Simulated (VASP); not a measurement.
# Ga3Bi: band structure with LDA

Crystal: Ga3Bi.

```
CELL_PARAMETERS angstrom
4.59038 0.00000 0.00000
0.00000 4.59038 0.00000
0.00000 0.00000 4.59038
ATOMIC_POSITIONS crystal
Bi 0.00000 0.00000 0.00000
Ga 0.50000 0.50000 0.00000
Ga 0.50000 0.00000 0.50000
Ga 0.00000 0.50000 0.50000
```

The cell comes from a database or a generator and needn't be the stable form of this composition.

The cell isn't the ideal one: volume scaled by 1.04.

```json
{"Program": "VASP 6.6.1", "Task": "band structure", "Functional": "LDA", "Potentials or basis": "VASP PAW LDA potentials, release 64 (Bi_d, Ga_d)", "Cutoff": "520 eV", "k mesh": "5 × 5 × 5", "Occupations": "methfessel-paxton, width 0.2 eV", "Spin": "spin-orbit coupling, no magnetisation", "Further INCAR settings": "ALGO = Fast; EDIFF = 1e-06; NBANDS = 68"}
```

| Property | Result |
| --- | --- |
| Pressure | -4.0 GPa |
| Valence electrons inside the program's atomic spheres | Bi 12.79; Ga 11.47 |

Wall time 15 min on 1 thread of Intel(R) Xeon(R) Platinum 8259CL CPU @ 2.50GHz (Skylake/Cascade Lake) (shared host), peak memory 0.41 GiB.
